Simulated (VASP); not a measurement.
# B16N16O (a cell with a defect) in VASP: notebook

Runs on B16N16O (a cell with a defect). Level: PBE. Tasks: single point.

All numbers are computed with VASP 6.6.1; they aren't measurements. Logs are shortened: lines on timing, memory, paths and dates and some standing lists are left out, and cuts for length are marked.

## 1. The cell of the first run

The cell holds a defect, 33 atoms: a = 6.277 Å, b = 6.277 Å, c = 6.277 Å, α = 109.47°, β = 109.47°, γ = 109.47°.

## 2. Single point, PBE

Input file INCAR:

```
  PREC = Accurate
  ENCUT = 520
  EDIFF = 1E-6
  ISMEAR = -1
  SIGMA = 0.01
  LREAL = Auto
  LASPH = T
  NELM = 120
  ALGO = Normal
  ISIF = 2
  LWAVE = F
  LCHARG = F
  GGA = PE
  NBANDS = 89
  NELECT = 136.0
  GGA_COMPAT = F
```

Input file KPOINTS:

```
Automatic mesh
0
Gamma
  1 1 1
  0.25 0.25 0.25
```

Input file POSCAR:

```
B16N16O
1.0
   -3.6241103800      3.6241103800     -3.6241103800
    3.6241103800      3.6241103800      3.6241103800
    3.6241103800     -3.6241103800     -3.6241103800
B N O
16 16 1
Direct
    0.0072666447      0.0122104182      0.0131094996
    0.0021747198      0.2505031650      0.7575082433
    0.0191277083      0.5179618953      0.5188615507
    0.0021699257      0.7566046750      0.2513937994
    0.2577714111     -0.0047496012      0.7575038529
    0.2577724901      0.2505005835      0.5019061714
    0.2577728024      0.5010101697      0.2513961839
    0.2577723440      0.7566152409     -0.0038579879
    0.5133743529      0.0122088407      0.5069979934
    0.5082779638      0.2627185078      0.2636134275
    0.5133689381      0.5060999326      0.0131028766
    0.4964119327      0.7566110098      0.7575034601
    0.7638873585      0.0071186942      0.2636214910
    0.7638809240      0.2627207384      0.0080104682
    0.7516648561      0.5010100722      0.7575093846
    0.7516628915      0.7566065437      0.5019045976
    0.0077724876      0.0066061720      0.2575052187
    0.0077696977      0.2566071007      0.0075059831
   -0.0194902842      0.4793475868      0.7575128369
   -0.0194970082      0.7566016450      0.4802373845
    0.2577710250      0.0338685671      0.0347670058
    0.2577701689      0.2616807973      0.7575030319
    0.2577746492      0.4793440873      0.4802417361
    0.2577779945      0.7566114681      0.2625815413
    0.5350370262      0.0338717885      0.7575055734
    0.5077719348      0.2566061082      0.5075016947
    0.5077716522      0.5066079159      0.2575037099
    0.5350394096      0.7566165176      0.0347736050
    0.7577729315      0.0066075361      0.5075037697
    0.7526981846      0.2515382681      0.2524323025
    0.7577687322      0.5066063967      0.0075048564
    0.7628507774      0.7566123870      0.7575116078
    0.2577698388     -0.2433915522     -0.2425008199
```

Potentials or basis: VASP PAW PBE potentials, release 64 (B, N, O).

Launch:

```bash
cat potpaw_PBE.64/B/POTCAR potpaw_PBE.64/N/POTCAR potpaw_PBE.64/O/POTCAR > POTCAR
mpirun -np 1 vasp_std > vasp.out
```

OUTCAR:

```text
PREC = Accurate
   ENCUT = 520
   EDIFF = 1E-6
   ISMEAR = -1
   LREAL = Auto
   LASPH = T
   NELM = 120
   ISIF = 2
   GGA = PE
   NELECT = 136.0

 ion  position               nearest neighbor table
   1  0.007  0.012  0.013-  21 1.49  17 1.55  18 1.55  32 1.58
   2  0.002  0.251  0.758-  19 1.49  18 1.55  29 1.55  22 1.58
   3  0.019  0.518  0.519-  33 1.50  30 1.67  20 1.68  23 1.68  19 1.68
   4  0.002  0.757  0.251-  20 1.49  31 1.55  17 1.55  24 1.58
   5  0.258  0.995  0.758-  33 1.50  22 1.67  21 1.68  25 1.68  20 1.68
   6  0.258  0.251  0.502-  23 1.49  17 1.55  26 1.55  22 1.58
   7  0.258  0.501  0.251-  23 1.49  27 1.55  18 1.55  24 1.58
   8  0.258  0.757  0.996-  33 1.50  24 1.67  21 1.68  19 1.68  28 1.68
   9  0.513  0.012  0.507-  25 1.49  26 1.55  29 1.55  24 1.58
  10  0.508  0.263  0.264-  21 1.49  26 1.55  27 1.55  30 1.58
  11  0.513  0.506  0.013-  28 1.49  31 1.55  27 1.55  22 1.58
  12  0.496  0.757  0.758-  33 1.50  32 1.67  25 1.68  23 1.68  28 1.68
  13  0.764  0.007  0.264-  28 1.49  29 1.55  17 1.55  30 1.58
  14  0.764  0.263  0.008-  25 1.49  31 1.55  18 1.55  30 1.58
  15  0.752  0.501  0.758-  19 1.49  31 1.55  26 1.55  32 1.58
  16  0.752  0.757  0.502-  20 1.49  27 1.55  29 1.55  32 1.58
  17  0.008  0.007  0.258-  13 1.55   1 1.55   4 1.55   6 1.55
  18  0.008  0.257  0.008-  14 1.55   1 1.55   2 1.55   7 1.55
[... 13 lines left out ...]
  32  0.763  0.757  0.758-   1 1.58  15 1.58  16 1.58  12 1.67
  33  0.258  0.757  0.757-   8 1.50  12 1.50   5 1.50   3 1.50

  LATTYP: Found a body centered cubic cell.
 ALAT       =     7.2482207600

  Lattice vectors:

 A1 = (  -3.6241103800,   3.6241103800,  -3.6241103800)
 A2 = (   3.6241103800,   3.6241103800,   3.6241103800)
 A3 = (   3.6241103800,  -3.6241103800,  -3.6241103800)

Analysis of symmetry for initial positions (statically):
=====================================================================
 Subroutine PRICEL returns:
 Original cell was already a primitive cell.

 Routine SETGRP: Setting up the symmetry group for a
 body centered cubic supercell.

 Subroutine GETGRP returns: Found  2 space group operations
 (whereof  1 operations were pure point group operations)
 out of a pool of 48 trial point group operations.

The static configuration has the point symmetry C_1 .
 The point group associated with its full space group is C_1h.

Analysis of symmetry for dynamics (positions and initial velocities):
=====================================================================
 Subroutine PRICEL returns:
[... 153 lines left out ...]
   NFREE  =      0    steps in history (QN), initial steepest desc. (CG)
   ISIF   =      2    stress and relaxation
   ISYM   =      2    0-nonsym 1-usesym 2-fastsym
   POTIM  = 0.5000    time-step for ionic-motion
   TEBEG  =    0.0;   TEEND  =   0.0 temperature during run
   PSTRESS=    0.0 pullay stress
   NELECT =     136.0000    total number of electrons
   NUPDOWN=      -1.0000    fix difference up-down
   EMIN   =  10.00;   EMAX   =-10.00  energy-range for DOS
   EFERMI =   0.00;   METHOD = LEGACY
   ISMEAR =    -1;   SIGMA  =   0.01  broadening in eV -4-tet -1-fermi 0-gaus
   EFERMI_NEDOS =   21; number of points for ismear=-14 and -15
   IALGO  =     38    algorithm
   IMIX   =      4    mixing-type and parameters
     AMIX     =   0.40;   BMIX     =  1.00
     AMIX_MAG =   1.60;   BMIX_MAG =  1.00
  volume/ion in A,a.u.               =       5.77        38.94
  Fermi-wavevector in a.u.,A,eV,Ry     =   1.463411  2.765446 29.137862  2.141572
  Thomas-Fermi vector in A             =   2.579509
   LORBIT       =      0    0 simple, 1 ext, 2 COOP (PROOUT), +10 PAW based schemes
   GGA     = PE    functional components
   LHFCALC =     F    Hartree Fock is set to
   AEXX    =    0.0000 exact exchange contribution
   IVDW    =     0    specifies the selected vdW correction
   LEPSILON=     F    determine dielectric tensor
   LRPA    =     F    only Hartree local field effects (RPA)
 non-spin polarized calculation
  energy-cutoff  :      520.00
  volume of cell :      190.40
 maximum number of plane-waves:      5072
 NGX is ok and might be reduce to    48
   NGX = 23   NGY = 23   NGZ = 23

 number of electron     136.0000004 magnetization

 Free energy of the ion-electron system (eV)
  ---------------------------------------------------
  ext. energy  EPLUGINS =         0.00000000
  ---------------------------------------------------
  free energy    TOTEN  =      -254.02263856 eV

  energy without entropy =     -254.02263856  energy(sigma->0) =     -254.02263856

 E-fermi :   8.4167     XC(G=0): -13.0315

 val. band max:        8.1552472325   @ k =   0.2500   0.2500   0.2500
 cond. band min:      14.7649176670   @ k =   0.2500   0.2500   0.2500
 fundamental gap:      6.6096704345
 Fermi energy:         8.4166613902

 k-point     1 :       0.2500    0.2500    0.2500
  band No.  band energies     occupation
      1     -14.8587      2.00000
      2     -11.3926      2.00000
      3     -11.3925      2.00000
      4     -11.3924      2.00000
      5      -9.4877      2.00000
      6      -8.3333      2.00000
[... 72 lines left out ...]
     79      15.7537      0.00000
     80      16.5468      0.00000
 [bands above 80 left out]

------------------------ aborting loop because EDIFF is reached ----------------------------------------

  FORCE on cell =-STRESS in cart. coord.  units (eV):
  Direction    XX          YY          ZZ          XY          YZ          ZX
  --------------------------------------------------------------------------------------
  -------------------------------------------------------------------------------------
  Total       55.9848752     55.9848752     55.9899551     -0.0039058     -0.0025991     -0.0025991
  in kB      471.1042867    471.1042867    471.1470328     -0.0328665     -0.0218710     -0.0218711
  external PRESSURE =     471.1185354 kB  Pullay stress =       0.0000000 kB

 VOLUME and BASIS-vectors are now :
 -----------------------------------------------------------------------------
  energy-cutoff  :      520.00
  volume of cell :      190.40
      direct lattice vectors                 reciprocal lattice vectors
    -3.624110380  3.624110380 -3.624110380     0.000000000  0.137964893 -0.137964893
     3.624110380  3.624110380  3.624110380     0.137964893  0.137964893  0.000000000
     3.624110380 -3.624110380 -3.624110380     0.137964893  0.000000000 -0.137964893

 POSITION                                       TOTAL-FORCE (eV/Angst)
 -----------------------------------------------------------------------------------
      0.06543      0.02308     -0.02959         0.000242     -0.014323      0.015430
      3.64526     -1.82956     -1.84532        -0.015836     -0.000925     -0.013818
      3.68824      0.06606     -0.07258        -0.054153     -0.054153      0.055306
      3.64523      1.83880      1.82308        -0.015874      0.013896      0.000021
      5.41798      1.79581     -0.07257         0.054295      0.054295      0.055316
      1.79261      0.02307     -1.84532        -0.000925     -0.015836     -0.013818
[... 25 lines left out ...]
      2.72270      2.76140     -2.76791         0.009654     -0.010156      0.010669
      4.55311      0.93096     -0.93741        -0.001719     -0.001719     -0.000500
 -----------------------------------------------------------------------------------
    total drift:                               -0.162322      0.154800      0.002627

  FREE ENERGIE OF THE ION-ELECTRON SYSTEM (eV)
  ---------------------------------------------------
  free  energy   TOTEN  =      -254.0226385628 eV

  energy  without entropy=     -254.0226385628  energy(sigma->0) =     -254.02263856
```

Wall time 2.4 min (1 thread of Intel Xeon 8259CL, shared host); peak memory 0.32 GiB.

What came out:

```yaml
Free_energy: -254.0226 eV
Largest_force: 0.095 eV/Å
```

Forces in eV/Å, atoms in the order of the input:
```
B    0.000 -0.014  0.015
B   -0.016 -0.001 -0.014
B   -0.054 -0.054  0.055
B   -0.016  0.014  0.000
B    0.054  0.054  0.055
B   -0.001 -0.016 -0.014
B    0.000  0.014  0.016
B    0.055 -0.055 -0.055
B   -0.014  0.000  0.015
B   -0.001  0.016 -0.016
B   -0.014 -0.014 -0.001
B   -0.055  0.055 -0.055
B    0.016  0.016  0.000
B    0.016 -0.001 -0.016
B    0.014  0.000  0.016
B    0.014 -0.016  0.000
N    0.000  0.001 -0.001
N    0.000  0.001 -0.001
N    0.000  0.032  0.000
N    0.001  0.001 -0.032
N   -0.032  0.000  0.000
N   -0.010 -0.010 -0.011
N    0.032  0.000  0.000
N   -0.010  0.010  0.011
N    0.000 -0.032  0.000
N    0.001  0.000 -0.001
N    0.000  0.000  0.000
N   -0.001 -0.001  0.032
N    0.001  0.000 -0.001
N    0.010  0.010 -0.010
N    0.000  0.000  0.000
N    0.010 -0.010  0.011
O   -0.002 -0.002 -0.001
```

Caveat: the k points lie up to 1.23 Å⁻¹ apart, too coarse for converged energies, forces and pressures; the cell carries a net charge on a neutralising background, which shifts energy and pressure; the cell is charged against a uniform background, so pressure and absolute levels hang on convention.

## 3. Single point, PBE

Input file INCAR:

```
SYSTEM = B16N16O
  PREC = Accurate
  ENCUT = 520
  EDIFF = 1E-6
  ISMEAR = -1
  SIGMA = 0.01
  LREAL = Auto
  LASPH = .True.
  NELM = 120
  ALGO = Normal
  ISIF = 2
  LWAVE = .False.
  LCHARG = .False.
  GGA = PE
  NBANDS = 89
  NELECT = 136.0
  GGA_COMPAT = .False.
```

KPOINTS is that of step 2.

Input file POSCAR:

```
B16N16O
1.0
   -3.6241103800      3.6241103800     -3.6241103800
    3.6241103800      3.6241103800      3.6241103800
    3.6241103800     -3.6241103800     -3.6241103800
B N O
16 16 1
Direct
   -0.0021120249      0.0053655490     -0.0006590498
   -0.0072197449      0.2558759129      0.7559808707
   -0.0021180119      0.4992285924      0.5054672261
   -0.0189491244      0.7497545849      0.2498594909
    0.2484063660      0.0002685250      0.7559897559
    0.2484035619      0.2558851303      0.5003810399
    0.2361379786      0.4941343332      0.2498555372
    0.2361405984      0.7497527519     -0.0057571272
    0.4917607177      0.0053689013      0.5054729779
    0.4866567266      0.2436169503      0.2498576986
    0.5035097236      0.5109863032      0.0110984607
    0.4866587114      0.7497531415      0.7437396136
    0.7422742801     -0.0114897713      0.2498658315
    0.7422673424      0.2436164681     -0.0057557146
    0.7422742418      0.4941323330      0.7437224353
    0.7422765272      0.7497479215      0.4886078009
    0.0195352797      0.0270204977      0.2498645656
   -0.0077340295      0.2497445678     -0.0001468169
   -0.0077248251      0.4997485890      0.7498563649
    0.0195413546      0.7497526353      0.5271217176
    0.2422731285     -0.0002497514     -0.0001415233
    0.2372315556      0.2447088627      0.7448223178
    0.2422767760      0.4997512363      0.4998652574
    0.2473186081      0.7497513560      0.2498588587
    0.4922741000     -0.0002498831      0.7498602563
    0.4922677269      0.2497501182      0.4998587168
    0.4649982168      0.4724764583      0.2498426120
    0.4650058491      0.7497501837     -0.0273983252
    0.7422704696      0.0270122611      0.5271057505
    0.7422788188      0.2548015170      0.2498672259
    0.7422744648      0.4724804687     -0.0274117176
    0.7422731697      0.7497498537      0.7549082775
    0.7422709372     -0.2502621294      0.2498519444
```

Potentials or basis: VASP PAW PBE potentials, release 64 (B, N, O).

Launch:

```bash
cat potpaw_PBE.64/B/POTCAR potpaw_PBE.64/N/POTCAR potpaw_PBE.64/O/POTCAR > POTCAR
mpirun -np 1 vasp_std > vasp.out
```

Wall time 2.2 min (1 thread of Intel Xeon 8259CL, shared host); peak memory 0.33 GiB.

Results (log left out):

```
Free energy   : -254.0229 eV
Largest force : 0.067 eV/Å
```

Forces on the atoms (eV/Å):
```
B   -0.012 -0.004  0.010
B   -0.002  0.012 -0.012
B   -0.012 -0.009  0.003
B   -0.036  0.036 -0.036
B    0.010  0.012  0.004
B    0.010 -0.003 -0.012
B    0.011  0.003  0.011
B    0.011 -0.012 -0.003
B   -0.003 -0.012  0.012
B   -0.010  0.003 -0.011
B   -0.039 -0.038  0.038
B   -0.012  0.012 -0.002
B    0.037  0.038  0.038
B    0.003 -0.009 -0.013
B    0.005  0.012  0.010
B    0.038 -0.039 -0.039
N   -0.001 -0.023  0.000
N    0.000  0.000  0.000
N    0.001 -0.001  0.001
N    0.001  0.000  0.023
N    0.000 -0.001  0.000
N    0.008  0.009 -0.007
N    0.000  0.000  0.001
N    0.009 -0.008  0.009
N    0.000  0.000  0.000
N   -0.001  0.000  0.000
N    0.001  0.023 -0.001
N    0.000  0.000 -0.023
N   -0.023 -0.001 -0.001
N   -0.009 -0.009 -0.007
N    0.024  0.000  0.000
N   -0.009  0.009  0.009
O   -0.001  0.002 -0.001
```

Levels at points of the mesh, in eV from the Fermi level:
| k point | band 66 | band 67 | band 68 | band 69 | band 70 | band 71 |
| --- | --- | --- | --- | --- | --- | --- |
| (0.25, 0.25, 0.25) | -0.26 | -0.26 | -0.26 | 6.34 | 6.34 | 6.34 |

Caveat: the k points lie up to 1.23 Å⁻¹ apart, too coarse for converged energies, forces and pressures; the cell carries a net charge on a neutralising background, which shifts energy and pressure; the cell is charged against a uniform background, so pressure and absolute levels hang on convention.

(Continued in part 2 of 3.)
